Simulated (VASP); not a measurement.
# NiPtF6 (R-3) in VASP: single point with r2SCAN

Aim: the single point of NiPtF6 with r2SCAN.

Everything below comes from runs of VASP 6.6.1. Logs are shortened: lines on timing, memory, paths and dates and some standing lists are left out, and cuts for length are marked.

**1. The cell of the first run**

It takes space group R-3 (No. 148, trigonal). Conventional cell: a = 4.999 Å, b = 4.999 Å, c = 13.872 Å, α = 90.00°, β = 90.00°, γ = 120.00°. Within 2.6 Å of Ni (site symmetry -3) lie 6 F at 1.99 Å. Within 3.1 Å of F (site symmetry 1) lie 1 Pt at 1.93 Å and 1 Ni at 1.99 Å and 10 F at 2.68 to 3.02 Å. Pt (site symmetry -3) has 6 F at 1.93 Å within 2.6 Å.

**2. Single point, r2SCAN**

Contents of POSCAR:

```
NiPtF6
1.0
    2.4996433200      1.4431713500      4.6240866300
   -2.4996433200      1.4431713500      4.6240866300
    0.0000000000     -2.8863427000      4.6240866300
Ni F Pt
1 6 1
Direct
    0.5000000000      0.5000000000      0.5000000000
    0.2420000000      0.6270000000      0.8820000000
    0.8820000000      0.2420000000      0.6270000000
    0.6270000000      0.8820000000      0.2420000000
    0.7580000000      0.3730000000      0.1180000000
    0.1180000000      0.7580000000      0.3730000000
    0.3730000000      0.1180000000      0.7580000000
    0.0000000000      0.0000000000      0.0000000000
```

Contents of INCAR.step1:

```
SYSTEM = NiPtF6
PREC = Accurate
ENCUT = 520
ISMEAR = 1
SIGMA = 0.0882
LREAL = .FALSE.
LASPH = .TRUE.
NELM = 100
NBANDS = 41
GGA = PE
ALGO = Normal
EDIFF = 1E-4
LWAVE = .TRUE.
LCHARG = .FALSE.
```

Contents of INCAR.step2:

```
SYSTEM = NiPtF6
PREC = Accurate
ENCUT = 520
EDIFF = 1E-6
ISMEAR = 1
SIGMA = 0.0882
LREAL = .FALSE.
LASPH = .TRUE.
NELM = 100
ALGO = Normal
ISIF = 2
LWAVE = .FALSE.
LCHARG = .FALSE.
METAGGA = R2SCAN
LMIXTAU = .TRUE.
NBANDS = 41
ISTART = 1
```

Contents of KPOINTS:

```
regular mesh
0
G
  4 4 4
  0 0 0
```

Potentials or basis: VASP PAW PBE potentials, release 64 (Ni, F, Pt).

Started as:

```bash
cat potpaw_PBE.64/Ni/POTCAR potpaw_PBE.64/F/POTCAR potpaw_PBE.64/Pt/POTCAR > POTCAR
cp INCAR.step1 INCAR
mpirun -np 1 vasp_std > vasp.out
cp INCAR.step2 INCAR
mpirun -np 1 vasp_std > vasp.out
```

OUTCAR:

```text
SYSTEM = NiPtF6
   PREC = Accurate
   ENCUT = 520
   EDIFF = 1E-6
   ISMEAR = 1
   LREAL = .FALSE.
   LASPH = .TRUE.
   NELM = 100
   ISIF = 2
   METAGGA = R2SCAN
   ISTART = 1

 ion  position               nearest neighbor table
   1  0.500  0.500  0.500-   3 1.99   6 1.99   5 1.99   2 1.99   4 1.99   7 1.99
   2  0.242  0.627  0.882-   8 1.93   1 1.99
   3  0.882  0.242  0.627-   8 1.93   1 1.99
   4  0.627  0.882  0.242-   8 1.93   1 1.99
   5  0.758  0.373  0.118-   8 1.93   1 1.99
   6  0.118  0.758  0.373-   8 1.93   1 1.99
   7  0.373  0.118  0.758-   8 1.93   1 1.99
   8  0.000  0.000  0.000-   2 1.93   5 1.93   3 1.93   6 1.93   4 1.93   7 1.93

  LATTYP: Found a trigonal (rhomboedric) cell.
 ALAT       =     5.4509758241
 COS(alpha) =     0.5794300948

  Lattice vectors:

 A1 = (   2.4996433200,   1.4431713500,   4.6240866300)
 A2 = (  -2.4996433200,   1.4431713500,   4.6240866300)
 A3 = (   0.0000000000,  -2.8863427000,   4.6240866300)

Analysis of symmetry for initial positions (statically):
=====================================================================
 Subroutine PRICEL returns:
 Original cell was already a primitive cell.

 Routine SETGRP: Setting up the symmetry group for a
 trigonal (rhombohedral) supercell.

 Subroutine GETGRP returns: Found  6 space group operations
 (whereof  6 operations were pure point group operations)
 out of a pool of 12 trial point group operations.

The static configuration has the point symmetry S_6 .

Analysis of symmetry for dynamics (positions and initial velocities):
=====================================================================
 Subroutine PRICEL returns:
 Original cell was already a primitive cell.

 Routine SETGRP: Setting up the symmetry group for a
 trigonal (rhombohedral) supercell.

 Subroutine GETGRP returns: Found  6 space group operations
 (whereof  6 operations were pure point group operations)
 out of a pool of 12 trial point group operations.

The dynamic configuration has the point symmetry S_6 .

 Subroutine INISYM returns: Found  6 space group operations
 (whereof  6 operations are pure point group operations),
 and found     1 'primitive' translations

----------------------------------------------------------------------------------------

                                     Primitive cell

  volume of cell :     100.0860

  direct lattice vectors                    reciprocal lattice vectors
     2.499643320  1.443171350  4.624086630     0.200028538  0.115486402  0.072086308
    -2.499643320  1.443171350  4.624086630    -0.200028538  0.115486402  0.072086308
     0.000000000 -2.886342700  4.624086630     0.000000000 -0.230972804  0.072086308

  length of vectors
     5.450975824  5.450975824  5.450977100     0.241960660  0.241960660  0.241960476

  position of ions in fractional coordinates (direct lattice)
     0.500000000  0.500000000  0.500000000
     0.242000000  0.627000000  0.882000000
     0.882000000  0.242000000  0.627000000
     0.627000000  0.882000000  0.242000000
     0.758000000  0.373000000  0.118000000
     0.118000000  0.758000000  0.373000000
     0.373000000  0.118000000  0.758000000
     0.000000000  0.000000000  0.000000000

  ion indices of the primitive-cell ions
   primitive index   ion index
                 1           1
                 2           2
                 3           3
                 4           4
                 5           5
                 6           6
                 7           7
                 8           8

----------------------------------------------------------------------------------------

 KPOINTS: regular mesh

Automatic generation of k-mesh.
 Grid dimensions read from file:
 generate k-points for:    4    4    4

 Generating k-lattice:

  Cartesian coordinates                     Fractional coordinates (reciprocal lattice)
     0.050007135  0.028871600  0.018021577     0.250000000 -0.000000000 -0.000000000
    -0.050007135  0.028871600  0.018021577    -0.000000000  0.250000000 -0.000000000
     0.000000000 -0.057743201  0.018021577    -0.000000000 -0.000000000  0.250000000

  Length of vectors
     0.060490165  0.060490165  0.060490119

  Shift w.r.t. Gamma in fractional coordinates (k-lattice)
     0.000000000  0.000000000  0.000000000

 Subroutine IBZKPT returns following result:
 ===========================================

 Found     14 irreducible k-points:

 Following reciprocal coordinates:
            Coordinates               Weight
  0.000000  0.000000  0.000000      1.000000
  0.250000  0.000000 -0.000000      6.000000
  0.500000  0.000000 -0.000000      3.000000
  0.250000  0.250000 -0.000000      6.000000
  0.500000  0.250000 -0.000000      6.000000
  0.500000  0.000000 -0.250000      6.000000
 -0.250000  0.250000  0.000000      6.000000
  0.500000  0.500000 -0.000000      3.000000
  0.250000  0.250000  0.250000      2.000000
  0.500000  0.250000  0.250000      6.000000
 -0.250000  0.250000  0.250000      6.000000
  0.500000  0.500000  0.250000      6.000000
 -0.250000  0.500000  0.250000      6.000000
  0.500000  0.500000  0.500000      1.000000
   k-points           NKPTS =     14   k-points in BZ     NKDIM =     14   number of bands    NBANDS=     41
   number of dos      NEDOS =    301   number of ions     NIONS =      8
   total plane-waves  NPLWV =  74088
   dimension x,y,z NGX =    42 NGY =   42 NGZ =   42
   dimension x,y,z NGXF=    84 NGYF=   84 NGZF=   84
   ions per type =               1   6   1
   NGX,Y,Z   is equivalent  to a cutoff of  12.81, 12.81, 12.81 a.u.
   NGXF,Y,Z  is equivalent  to a cutoff of  25.62, 25.62, 25.62 a.u.
 SYSTEM =  NiPtF6
   PREC   = accura    normal or accurate (medium, high low for compatibility)
   ISTART =      1    job   : 0-new  1-cont  2-samecut
   ICHARG =      0    charge: 1-file 2-atom 10-const
   ISPIN  =      1    spin polarized calculation?
   LNONCOLLINEAR =      F non collinear calculations
   LSORBIT =      F    spin-orbit coupling
   LASPH  =      T    aspherical Exc in radial PAW
   ENCUT  =  520.0 eV  38.22 Ry    6.18 a.u.  10.14 10.14 10.14*2*pi/ulx,y,z
   NELM   =    100;   NELMIN=  2; NELMDL=  0     # of ELM steps
   EDIFF  = 0.1E-05   stopping-criterion for ELM
   LREAL  =      F    real-space projection
   EDIFFG = 0.1E-04   stopping-criterion for IOM
   NSW    =      0    number of steps for IOM
   IBRION =     -1    ionic relax: 0-MD 1-quasi-New 2-CG
   NFREE  =      0    steps in history (QN), initial steepest desc. (CG)
   ISIF   =      2    stress and relaxation
   ISYM   =      2    0-nonsym 1-usesym 2-fastsym
   POTIM  = 0.5000    time-step for ionic-motion
   TEBEG  =    0.0;   TEEND  =   0.0 temperature during run
   PSTRESS=    0.0 pullay stress
   NELECT =      62.0000    total number of electrons
   NUPDOWN=      -1.0000    fix difference up-down
   EMIN   =  10.00;   EMAX   =-10.00  energy-range for DOS
   EFERMI =   0.00;   METHOD = LEGACY
   ISMEAR =     1;   SIGMA  =   0.09  broadening in eV -4-tet -1-fermi 0-gaus
   EFERMI_NEDOS =   21; number of points for ismear=-14 and -15
   IALGO  =     38    algorithm
   IMIX   =      4    mixing-type and parameters
     AMIX     =   0.40;   BMIX     =  1.00
     AMIX_MAG =   1.60;   BMIX_MAG =  1.00
  volume/ion in A,a.u.               =      12.51        84.43
  Fermi-wavevector in a.u.,A,eV,Ry     =   1.395557  2.637221 26.498437  1.947580
  Thomas-Fermi vector in A             =   2.518997
   LORBIT       =      0    0 simple, 1 ext, 2 COOP (PROOUT), +10 PAW based schemes
   METAGGA = R2SCAN    functional components
   LHFCALC =     F    Hartree Fock is set to
   AEXX    =    0.0000 exact exchange contribution
   IVDW    =     0    specifies the selected vdW correction
   LEPSILON=     F    determine dielectric tensor
   LRPA    =     F    only Hartree local field effects (RPA)
 non-spin polarized calculation
 Methfessel and Paxton  Order N= 1 SIGMA  =   0.09
  energy-cutoff  :      520.00
  volume of cell :      100.09
 maximum number of plane-waves:      2714
 NGX is ok and might be reduce to    42
   NGX = 21   NGY = 21   NGZ = 21

 number of electron      61.9999995 magnetization

 Free energy of the ion-electron system (eV)
  ---------------------------------------------------
  ext. energy  EPLUGINS =         0.00000000
  ---------------------------------------------------
  free energy    TOTEN  =       -94.40217290 eV

  energy without entropy =      -94.39431744  energy(sigma->0) =      -94.39955441

 E-fermi :   1.2367     XC(G=0): -10.4288

 val. band max:        1.2364116646   @ k =   0.2500   0.0000  -0.0000
 cond. band min:       1.2548839799   @ k =  -0.2500   0.5000   0.2500
 fundamental gap:      0.0184723153
 Fermi energy:         1.2367352085

 k-point     1 :       0.0000    0.0000    0.0000
  band No.  band energies     occupation
      1     -24.1287      2.00000
      2     -23.5030      2.00000
      3     -23.5030      2.00000
      4     -23.3417      2.00000
      5     -23.2332      2.00000
      6     -23.2332      2.00000
[... 33 lines left out ...]
     40      14.1313      0.00000
     41      14.1313      0.00000

 k-point     2 :       0.2500    0.0000   -0.0000
  band No.  band energies     occupation
      1     -24.0165      2.00000
      2     -23.5284      2.00000
      3     -23.5111      2.00000
      4     -23.3674      2.00000
      5     -23.2968      2.00000
      6     -23.2381      2.00000
[... 33 lines left out ...]
     40      14.2261      0.00000
     41      14.5763      0.00000

 k-point     3 :       0.5000    0.0000   -0.0000
  band No.  band energies     occupation
      1     -23.8325      2.00000
      2     -23.5554      2.00000
      3     -23.5446      2.00000
      4     -23.5115      2.00000
      5     -23.2885      2.00000
      6     -23.2414      2.00000
[... 435 lines left out ...]
      2     -23.6899      2.00000
      3     -23.5046      2.00000
      4     -23.3600      2.00000
      5     -23.3437      2.00000
      6     -23.2992      2.00000
[... 33 lines left out ...]
     40      14.2850      0.00000
     41      15.3448      0.00000

 k-point    14 :       0.5000    0.5000    0.5000
  band No.  band energies     occupation
      1     -23.8700      2.00000
      2     -23.6282      2.00000
      3     -23.5030      2.00000
      4     -23.5029      2.00000
      5     -23.2337      2.00000
      6     -23.2337      2.00000
[... 33 lines left out ...]
     40      14.7412      0.00000
     41      14.7614      0.00000

------------------------ aborting loop because EDIFF is reached ----------------------------------------

  FORCE on cell =-STRESS in cart. coord.  units (eV):
  Direction    XX          YY          ZZ          XY          YZ          ZX
  --------------------------------------------------------------------------------------
  -------------------------------------------------------------------------------------
  Total        2.1206449      2.1206497      1.7445625      0.0000550      0.0000000      0.0000000
  in kB       33.9473118     33.9473874     27.9269789      0.0008799      0.0000000      0.0000000
  external PRESSURE =      31.9405594 kB  Pullay stress =       0.0000000 kB

 VOLUME and BASIS-vectors are now :
 -----------------------------------------------------------------------------
  energy-cutoff  :      520.00
  volume of cell :      100.09
      direct lattice vectors                 reciprocal lattice vectors
     2.499643320  1.443171350  4.624086630     0.200028538  0.115486402  0.072086308
    -2.499643320  1.443171350  4.624086630    -0.200028538  0.115486402  0.072086308
     0.000000000 -2.886342700  4.624086630     0.000000000 -0.230972804  0.072086308

 POSITION                                       TOTAL-FORCE (eV/Angst)
 -----------------------------------------------------------------------------------
      0.00000      0.00000      6.93613         0.000000      0.000000      0.000000
     -0.96236     -1.29164      8.09678         1.095194      0.269365     -0.780938
      1.59977     -0.18761      8.09678        -0.780874      0.813784     -0.780938
     -0.63741      1.47925      8.09678        -0.314320     -1.083150     -0.780938
      0.96236      1.29164      5.77548        -1.095194     -0.269365      0.780938
     -1.59977      0.18761      5.77548         0.780874     -0.813784      0.780938
      0.63741     -1.47925      5.77548         0.314320      1.083150      0.780938
      0.00000      0.00000      0.00000        -0.000000      0.000000      0.000000
 -----------------------------------------------------------------------------------
    total drift:                               -0.000000     -0.000000      0.000000

  FREE ENERGIE OF THE ION-ELECTRON SYSTEM (eV)
  ---------------------------------------------------
  free  energy   TOTEN  =       -94.4021728953 eV

  energy  without entropy=      -94.3943174366  energy(sigma->0) =      -94.39955441
```

It took 7.2 min on 1 thread of Intel Xeon Platinum 8259CL at 2.50GHz (Skylake/Cascade Lake), shared host; peak memory 0.3 GiB.

Results:

```
Free energy            : -94.4022 eV
Pressure               : 3.2 GPa
Largest force          : 1.372 eV/Å
Band gap on the k mesh : zero (bands 31 and 32 overlap by 0.24 eV)
```

Forces in eV/Å, atoms in the order of the input:
```
Ni   0.000  0.000  0.000
F    1.095  0.269 -0.781
F   -0.781  0.814 -0.781
F   -0.314 -1.083 -0.781
F   -1.095 -0.269  0.781
F    0.781 -0.814  0.781
F    0.314  1.083  0.781
Pt   0.000  0.000  0.000
```

Stress tensor (GPa, compression positive):
```
3.39 0.00 0.00
0.00 3.39 0.00
0.00 0.00 2.79
```

Caveat: the k points lie up to 0.38 Å⁻¹ apart; the PAW data sets were made with another functional, which shifts forces and pressure a little; spin-orbit coupling is left out, which moves the levels of the heavy elements; the run has no spin polarisation; semilocal functionals often make such compounds metallic where correlation or magnetic order opens a gap, which also shifts bond lengths.
